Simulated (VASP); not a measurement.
# LaTl (Pm-3m) in VASP: a series of runs

The runs below take LaTl through relaxation of the atoms, with r2SCAN.

Program: VASP 6.6.1. These are calculated values, not measurements. Logs are shortened: lines on timing, memory, paths and dates and some standing lists are left out, and cuts for length are marked.

### 1 The cell of the first run

The structure is cubic, space group Pm-3m (No. 221). The conventional cell has a = 4.003 Å, b = 4.003 Å, c = 4.003 Å, α = 90.00°, β = 90.00°, γ = 90.00°. Within 4.6 Å of La (site symmetry m-3m) lie 8 Tl at 3.47 Å and 6 La at 4.00 Å. Within 4.6 Å of Tl (site symmetry m-3m) lie 8 La at 3.47 Å and 6 Tl at 4.00 Å.

### 2 Relaxation of the atoms, r2SCAN

File POSCAR:

```
LaTl
1.0
    4.0031671700      0.0000000000      0.0000000000
    0.0000000000      4.0031671700      0.0000000000
    0.0000000000      0.0000000000      4.0031671700
La Tl
1 1
Direct
    0.0000000000      0.0000000000      0.0000000000
    0.5000000000      0.5000000000      0.5000000000
```

File INCAR.step1:

```
PREC = Accurate
ENCUT = 520
ISMEAR = -1
SIGMA = 0.1
LREAL = F
LASPH = T
NELM = 80
GGA = PE
ALGO = Normal
EDIFF = 1E-4
LWAVE = T
LCHARG = F
```

File INCAR.step2:

```
PREC = Accurate
ENCUT = 520
EDIFF = 1E-6
ISMEAR = -1
SIGMA = 0.1
LREAL = F
LASPH = T
NELM = 80
ALGO = Normal
ISIF = 2
LWAVE = F
LCHARG = F
METAGGA = R2SCAN
LMIXTAU = T
IBRION = 2
NSW = 50
EDIFFG = -0.01
ISTART = 1
```

File KPOINTS:

```
regular mesh
0
Gamma
  9 9 9
```

Potentials or basis: VASP PAW PBE potentials, release 64 (La, Tl_d).

Launch:

```console
> cat potpaw_PBE.64/La/POTCAR potpaw_PBE.64/Tl_d/POTCAR > POTCAR
> cp INCAR.step1 INCAR
> mpirun -np 1 vasp_std > vasp.out
> cp INCAR.step2 INCAR
> mpirun -np 1 vasp_std > vasp.out
```

OUTCAR:

```text
PREC = Accurate
   ENCUT = 520
   EDIFF = 1E-6
   ISMEAR = -1
   LREAL = F
   LASPH = T
   NELM = 80
   ISIF = 2
   METAGGA = R2SCAN
   IBRION = 2
   NSW = 50
   EDIFFG = -0.01
   ISTART = 1

 ion  position               nearest neighbor table
   1  0.000  0.000  0.000-   2 3.47   2 3.47   2 3.47   2 3.47   2 3.47   2 3.47   2 3.47   2 3.47

   2  0.500  0.500  0.500-   1 3.47   1 3.47   1 3.47   1 3.47   1 3.47   1 3.47   1 3.47   1 3.47

  LATTYP: Found a simple cubic cell.
 ALAT       =     4.0031671700

  Lattice vectors:

 A1 = (   4.0031671700,   0.0000000000,   0.0000000000)
 A2 = (   0.0000000000,   4.0031671700,   0.0000000000)
 A3 = (   0.0000000000,   0.0000000000,   4.0031671700)

Analysis of symmetry for initial positions (statically):
=====================================================================
 Subroutine PRICEL returns:
 Original cell was already a primitive cell.

 Routine SETGRP: Setting up the symmetry group for a
 simple cubic supercell.

 Subroutine GETGRP returns: Found 48 space group operations
 (whereof 48 operations were pure point group operations)
 out of a pool of 48 trial point group operations.

The static configuration has the point symmetry O_h .

Analysis of symmetry for dynamics (positions and initial velocities):
=====================================================================
 Subroutine PRICEL returns:
 Original cell was already a primitive cell.

 Routine SETGRP: Setting up the symmetry group for a
 simple cubic supercell.

 Subroutine GETGRP returns: Found 48 space group operations
 (whereof 48 operations were pure point group operations)
 out of a pool of 48 trial point group operations.

The dynamic configuration has the point symmetry O_h .

 Subroutine INISYM returns: Found 48 space group operations
 (whereof 48 operations are pure point group operations),
 and found     1 'primitive' translations

----------------------------------------------------------------------------------------

                                     Primitive cell

  volume of cell :      64.1521

  direct lattice vectors                    reciprocal lattice vectors
     4.003167170  0.000000000  0.000000000     0.249802208  0.000000000  0.000000000
     0.000000000  4.003167170  0.000000000     0.000000000  0.249802208  0.000000000
     0.000000000  0.000000000  4.003167170     0.000000000  0.000000000  0.249802208

  length of vectors
     4.003167170  4.003167170  4.003167170     0.249802208  0.249802208  0.249802208

  position of ions in fractional coordinates (direct lattice)
     0.000000000  0.000000000  0.000000000
     0.500000000  0.500000000  0.500000000

  ion indices of the primitive-cell ions
   primitive index   ion index
                 1           1
                 2           2

----------------------------------------------------------------------------------------

 KPOINTS: regular mesh

Automatic generation of k-mesh.
 Grid dimensions read from file:
 generate k-points for:    9    9    9

 Generating k-lattice:

  Cartesian coordinates                     Fractional coordinates (reciprocal lattice)
     0.027755801  0.000000000  0.000000000     0.111111111  0.000000000  0.000000000
     0.000000000  0.027755801  0.000000000     0.000000000  0.111111111  0.000000000
     0.000000000  0.000000000  0.027755801     0.000000000  0.000000000  0.111111111

  Length of vectors
     0.027755801  0.027755801  0.027755801

  Shift w.r.t. Gamma in fractional coordinates (k-lattice)
     0.000000000  0.000000000  0.000000000

 Subroutine IBZKPT returns following result:
 ===========================================

 Found     35 irreducible k-points:

 Following reciprocal coordinates:
            Coordinates               Weight
  0.000000  0.000000  0.000000      1.000000
  0.111111  0.000000  0.000000      6.000000
  0.222222  0.000000  0.000000      6.000000
  0.333333  0.000000  0.000000      6.000000
  0.444444  0.000000  0.000000      6.000000
  0.111111  0.111111  0.000000     12.000000
[... 16 lines left out ...]
  0.333333  0.333333  0.111111     24.000000
  0.444444  0.333333  0.111111     48.000000
 [... further k-points ...]
   k-points           NKPTS =     35   k-points in BZ     NKDIM =     35   number of bands    NBANDS=     16
   number of dos      NEDOS =    301   number of ions     NIONS =      2
   total plane-waves  NPLWV =  27000
   dimension x,y,z NGX =    30 NGY =   30 NGZ =   30
   dimension x,y,z NGXF=    60 NGYF=   60 NGZF=   60
   ions per type =               1   1
   NGX,Y,Z   is equivalent  to a cutoff of  12.46, 12.46, 12.46 a.u.
   NGXF,Y,Z  is equivalent  to a cutoff of  24.92, 24.92, 24.92 a.u.
 SYSTEM =  unknown system
   PREC   = accura    normal or accurate (medium, high low for compatibility)
   ISTART =      1    job   : 0-new  1-cont  2-samecut
   ICHARG =      0    charge: 1-file 2-atom 10-const
   ISPIN  =      1    spin polarized calculation?
   LNONCOLLINEAR =      F non collinear calculations
   LSORBIT =      F    spin-orbit coupling
   LASPH  =      T    aspherical Exc in radial PAW
   ENCUT  =  520.0 eV  38.22 Ry    6.18 a.u.   7.44  7.44  7.44*2*pi/ulx,y,z
   NELM   =     80;   NELMIN=  2; NELMDL=  0     # of ELM steps
   EDIFF  = 0.1E-05   stopping-criterion for ELM
   LREAL  =      F    real-space projection
   EDIFFG = -.1E-01   stopping-criterion for IOM
   NSW    =     50    number of steps for IOM
   IBRION =      2    ionic relax: 0-MD 1-quasi-New 2-CG
   NFREE  =      1    steps in history (QN), initial steepest desc. (CG)
   ISIF   =      2    stress and relaxation
   ISYM   =      2    0-nonsym 1-usesym 2-fastsym
   POTIM  = 0.5000    time-step for ionic-motion
   TEBEG  =    0.0;   TEEND  =   0.0 temperature during run
   PSTRESS=    0.0 pullay stress
   NELECT =      24.0000    total number of electrons
   NUPDOWN=      -1.0000    fix difference up-down
   EMIN   =  10.00;   EMAX   =-10.00  energy-range for DOS
   EFERMI =   0.00;   METHOD = LEGACY
   ISMEAR =    -1;   SIGMA  =   0.10  broadening in eV -4-tet -1-fermi 0-gaus
   EFERMI_NEDOS =   21; number of points for ismear=-14 and -15
   IALGO  =     38    algorithm
   IMIX   =      4    mixing-type and parameters
     AMIX     =   0.40;   BMIX     =  1.00
     AMIX_MAG =   1.60;   BMIX_MAG =  1.00
  volume/ion in A,a.u.               =      32.08       216.46
  Fermi-wavevector in a.u.,A,eV,Ry     =   1.179618  2.229155 18.932499  1.391499
  Thomas-Fermi vector in A             =   2.315926
   LORBIT       =      0    0 simple, 1 ext, 2 COOP (PROOUT), +10 PAW based schemes
   METAGGA = R2SCAN    functional components
   LHFCALC =     F    Hartree Fock is set to
   AEXX    =    0.0000 exact exchange contribution
   IVDW    =     0    specifies the selected vdW correction
   LEPSILON=     F    determine dielectric tensor
   LRPA    =     F    only Hartree local field effects (RPA)
 conjugate gradient relaxation of ions
 non-spin polarized calculation
  energy-cutoff  :      520.00
  volume of cell :       64.15
 maximum number of plane-waves:      1755
 NGX is ok and might be reduce to    30
   NGX = 15   NGY = 15   NGZ = 15

 number of electron      24.0000007 magnetization

 Free energy of the ion-electron system (eV)
  ---------------------------------------------------
  ext. energy  EPLUGINS =         0.00000000
  ---------------------------------------------------
  free energy    TOTEN  =       -84.02744913 eV

  energy without entropy =      -83.98100835  energy(sigma->0) =      -84.00422874

 E-fermi :   7.7067     XC(G=0): -10.6471

 val. band max:        7.6789057194   @ k =   0.3333   0.1111   0.0000
 cond. band min:       7.7269842052   @ k =   0.4444   0.0000   0.0000
 fundamental gap:      0.0480784858
 Fermi energy:         7.7066825874

 k-point     1 :       0.0000    0.0000    0.0000
  band No.  band energies     occupation
      1     -26.7581      2.00000
      2      -9.8346      2.00000
      3      -9.8346      2.00000
      4      -9.8346      2.00000
      5      -4.2135      2.00000
      6      -4.2135      2.00000
[... 8 lines left out ...]
     15       9.1621      0.00000
     16       9.4896      0.00000

 k-point     2 :       0.1111    0.0000    0.0000
  band No.  band energies     occupation
      1     -26.7542      2.00000
      2      -9.8972      2.00000
      3      -9.8316      2.00000
      4      -9.8316      2.00000
      5      -4.2106      2.00000
      6      -4.1885      2.00000
[... 8 lines left out ...]
     15       9.1022      0.00000
     16       9.4732      0.00000

 k-point     3 :       0.2222    0.0000    0.0000
  band No.  band energies     occupation
      1     -26.7445      2.00000
      2     -10.0506      2.00000
      3      -9.8239      2.00000
      4      -9.8239      2.00000
      5      -4.2032      2.00000
      6      -4.1253      2.00000
[... 8 lines left out ...]
     15       9.0105      0.00000
     16       9.4265      0.00000

 k-point     4 :       0.3333    0.0000    0.0000
  band No.  band energies     occupation
      1     -26.7333      2.00000
      2     -10.2170      2.00000
      3      -9.8151      2.00000
      4      -9.8151      2.00000
      5      -4.1948      2.00000
      6      -4.0739      2.00000
[... 8 lines left out ...]
     15       9.2774      0.00000
     16       9.3636      0.00000

 k-point     5 :       0.4444    0.0000    0.0000
  band No.  band energies     occupation
      1     -26.7260      2.00000
      2     -10.3216      2.00000
      3      -9.8094      2.00000
      4      -9.8094      2.00000
      5      -4.1893      2.00000
      6      -4.0731      2.00000
[... 8 lines left out ...]
     15       9.3148      0.00000
     16       9.4160      0.00000

 k-point     6 :       0.1111    0.1111    0.0000
  band No.  band energies     occupation
      1     -26.7504      2.00000
      2      -9.9029      2.00000
      3      -9.8825      2.00000
      4      -9.8281      2.00000
      5      -4.1973      2.00000
      6      -4.1749      2.00000
[... 8 lines left out ...]
     15       9.1833      0.00000
     16       9.4716      0.00000

 k-point     7 :       0.2222    0.1111    0.0000
  band No.  band energies     occupation
      1     -26.7407      2.00000
      2     -10.0441      2.00000
      3      -9.8799      2.00000
      4      -9.8191      2.00000
      5      -4.1872      2.00000
      6      -4.1169      2.00000
[... 8 lines left out ...]
     15       9.1741      0.00000
     16       9.4591      0.00000

 k-point     8 :       0.3333    0.1111    0.0000
  band No.  band energies     occupation
      1     -26.7297      2.00000
      2     -10.2063      2.00000
      3      -9.8678      2.00000
      4      -9.8089      2.00000
      5      -4.1797      2.00000
      6      -4.0893      2.00000
[... 8 lines left out ...]
     15       9.2940      0.00000
     16       9.4518      0.00000

 k-point     9 :       0.4444    0.1111    0.0000
  band No.  band energies     occupation
      1     -26.7224      2.00000
      2     -10.3085      2.00000
      3      -9.8599      2.00000
      4      -9.8023      2.00000
      5      -4.1749      2.00000
      6      -4.0898      2.00000
[... 8 lines left out ...]
     15       9.4056      0.00000
     16       9.4449      0.00000
[... 172 lines left out ...]
 k-point    19 :       0.4444    0.1111    0.1111
  band No.  band energies     occupation
      1     -26.7189      2.00000
      2     -10.2965      2.00000
      3      -9.8554      2.00000
      4      -9.8510      2.00000
      5      -4.1587      2.00000
      6      -4.1145      2.00000
[... 8 lines left out ...]
     15       9.4253      0.00000
     16       9.4875      0.00000

 k-point    20 :       0.2222    0.2222    0.1111
  band No.  band energies     occupation
      1     -26.7276      2.00000
      2     -10.0359      2.00000
      3      -9.9963      2.00000
      4      -9.8615      2.00000
      5      -4.1399      2.00000
      6      -4.1045      2.00000
[... 8 lines left out ...]
     15       9.1127      0.00000
     16       9.5284      0.00000

 k-point    21 :       0.3333    0.2222    0.1111
  band No.  band energies     occupation
      1     -26.7169      2.00000
      2     -10.1706      2.00000
      3      -9.9922      2.00000
      4      -9.8464      2.00000
      5      -4.1339      2.00000
      6      -4.1266      2.00000
[... 8 lines left out ...]
     15       9.2756      0.00000
     16       9.4964      0.00000

 k-point    22 :       0.4444    0.2222    0.1111
  band No.  band energies     occupation
      1     -26.7099      2.00000
      2     -10.2657      2.00000
      3      -9.9794      2.00000
      4      -9.8361      2.00000
      5      -4.1483      2.00000
      6      -4.1254      2.00000
[... 8 lines left out ...]
     15       9.3921      0.00000
     16       9.4429      0.00000

 k-point    23 :       0.3333    0.3333    0.1111
  band No.  band energies     occupation
      1     -26.7065      2.00000
      2     -10.1529      2.00000
      3     -10.1240      2.00000
      4      -9.8285      2.00000
      5      -4.1565      2.00000
      6      -4.1240      2.00000
[... 8 lines left out ...]
     15       9.3189      0.00000
     16       9.4489      0.00000

 k-point    24 :       0.4444    0.3333    0.1111
  band No.  band energies     occupation
      1     -26.6996      2.00000
      2     -10.2304      2.00000
      3     -10.1182      2.00000
      4      -9.8167      2.00000
      5      -4.1753      2.00000
      6      -4.1258      2.00000
[... 8 lines left out ...]
     15       9.3664      0.00000
     16       9.4367      0.00000

 [... further k-points ...]
[... 5 lines left out ...]
  --------------------------------------------------------------------------------------
  -------------------------------------------------------------------------------------
  Total       -0.4095669     -0.4095669     -0.4095669      0.0000000      0.0000000     -0.0000000
  in kB      -10.2287897    -10.2287897    -10.2287897      0.0000000      0.0000000     -0.0000000
  external PRESSURE =     -10.2287897 kB  Pullay stress =       0.0000000 kB

 VOLUME and BASIS-vectors are now :
 -----------------------------------------------------------------------------
  energy-cutoff  :      520.00
  volume of cell :       64.15
      direct lattice vectors                 reciprocal lattice vectors
     4.003167170  0.000000000  0.000000000     0.249802208  0.000000000  0.000000000
     0.000000000  4.003167170  0.000000000     0.000000000  0.249802208  0.000000000
     0.000000000  0.000000000  4.003167170     0.000000000  0.000000000  0.249802208

 POSITION                                       TOTAL-FORCE (eV/Angst)
 -----------------------------------------------------------------------------------
      0.00000      0.00000      0.00000         0.000000      0.000000      0.000000
      2.00158      2.00158      2.00158         0.000000      0.000000      0.000000
 -----------------------------------------------------------------------------------
    total drift:                                0.000000      0.000000      0.000000

  FREE ENERGIE OF THE ION-ELECTRON SYSTEM (eV)
  ---------------------------------------------------
  free  energy   TOTEN  =       -84.0274491278 eV

  energy  without entropy=      -83.9810083548  energy(sigma->0) =      -84.00422874

 reached required accuracy - stopping structural energy minimisation
```

It took 64 s on 1 thread of Intel Xeon 6975P-C (Granite Rapids), shared host; peak memory 0.2 GiB.

What came out:

```
Free energy             : -84.0274 eV
Pressure after relaxing : -1.0 GPa
Band gap on the k mesh  : zero (bands 12 and 13 overlap by 2.18 eV)
```

Final structure:
```yaml
crystal:
  lattice:
    - [4.00317, 0.00000, 0.00000]
    - [0.00000, 4.00317, 0.00000]
    - [0.00000, 0.00000, 4.00317]
  atoms:
    - { symbol: La, position: [0.00000, 0.00000, 0.00000] }
    - { symbol: Tl, position: [0.50000, 0.50000, 0.50000] }
```

Levels at points of the mesh, in eV from the Fermi level:
```csv
k point,band 9,band 10,band 11,band 12,band 13,band 14,band 15,band 16
"(0.00, 0.00, 0.00)",-11.78,-8.35,-0.26,-0.26,1.46,1.46,1.46,1.78
```

Caveat: the relaxation stopped at its first step, so nothing moved; the PAW data sets were made with another functional, which shifts forces and pressure a little; spin-orbit coupling is left out, which moves the levels of the heavy elements.

### 3 Relaxation of the atoms, r2SCAN

This run uses another cell than the first one, of 33.33 Å³/atom.

File POSCAR:

```
LaTl
1.0
    4.0548266300      0.0000000000      0.0000000000
    0.0000000000      4.0548266300      0.0000000000
    0.0000000000      0.0000000000      4.0548266300
La Tl
1 1
Direct
    0.0000000000      0.0000000000      0.0000000000
    0.5000000000      0.5000000000      0.5000000000
```

File INCAR.step1:

```
SYSTEM = LaTl
ALGO     = Normal         ! electronic algorithm
EDIFF    = 1E-4           ! SCF threshold, eV
ENCUT    = 520            ! plane-wave cutoff, eV
GGA      = PE             ! functional
ISMEAR   = -1             ! smearing method
LASPH    = .TRUE.         ! aspherical terms in the spheres
LCHARG   = .FALSE.        ! write CHGCAR
LREAL    = .FALSE.        ! projectors in reciprocal space
LWAVE    = .TRUE.         ! write WAVECAR
NELM     = 100            ! most SCF steps
PREC     = Accurate       ! precision mode
SIGMA    = 0.1            ! smearing width, eV
```

File INCAR.step2:

```
SYSTEM = LaTl
ALGO     = Normal         ! electronic algorithm
EDIFF    = 1E-6           ! SCF threshold, eV
EDIFFG   = -0.01          ! ionic threshold
ENCUT    = 520            ! plane-wave cutoff, eV
IBRION   = 2              ! ionic algorithm
ISIF     = 2              ! what is computed and relaxed
ISMEAR   = -1             ! smearing method
ISTART   = 1            
LASPH    = .TRUE.         ! aspherical terms in the spheres
LCHARG   = .FALSE.        ! write CHGCAR
LMIXTAU  = .TRUE.       
LREAL    = .FALSE.        ! projectors in reciprocal space
LWAVE    = .FALSE.        ! write WAVECAR
METAGGA  = R2SCAN         ! meta-GGA
NELM     = 100            ! most SCF steps
NSW      = 50             ! ionic steps
PREC     = Accurate       ! precision mode
SIGMA    = 0.1            ! smearing width, eV
```

File KPOINTS:

```
k-points
0
G
  9 9 9
  0 0 0
```

Potentials or basis: VASP PAW PBE potentials, release 64 (La, Tl_d).

Launch:

```console
> cat potpaw_PBE.64/La/POTCAR potpaw_PBE.64/Tl_d/POTCAR > POTCAR
> cp INCAR.step1 INCAR
> mpirun -np 1 vasp_std > vasp.out
> cp INCAR.step2 INCAR
> mpirun -np 1 vasp_std > vasp.out
```

It took 67 s on 1 thread of Intel Xeon 6975P-C (Granite Rapids), shared host; peak memory 0.2 GiB.

It converged, with:

```yaml
Free_energy: -83.9983 eV
Pressure_after_relaxing: -2.7 GPa
Band_gap_on_the_k_mesh: zero (bands 12 and 13 overlap by 2.12 eV)
```

Final structure:
```cif
data_structure
_symmetry_space_group_name_H-M 'P 1'
_symmetry_Int_Tables_number 1
_cell_length_a 4.0548
_cell_length_b 4.0548
_cell_length_c 4.0548
_cell_angle_alpha 90.000
_cell_angle_beta 90.000
_cell_angle_gamma 90.000
_cell_volume 66.67
loop_
_atom_site_label
_atom_site_type_symbol
_atom_site_fract_x
_atom_site_fract_y
_atom_site_fract_z
_atom_site_occupancy
La1 La 0.00000 0.00000 0.00000 1
Tl1 Tl 0.50000 0.50000 0.50000 1
```

Levels at points of the mesh, in eV from the Fermi level:
| k point | band 10 | band 11 | band 12 | band 13 | band 14 | band 15 |
| --- | --- | --- | --- | --- | --- | --- |
| (0.00, 0.00, 0.00) | -8.22 | -0.24 | -0.24 | 1.37 | 1.37 | 1.37 |

Caveat: the relaxation stopped at its first step, so nothing moved; the PAW data sets were made with another functional, which shifts forces and pressure a little; spin-orbit coupling is left out, which moves the levels of the heavy elements.

The gap in the log of VASP goes by the Fermi energy; the results here count the filled bands.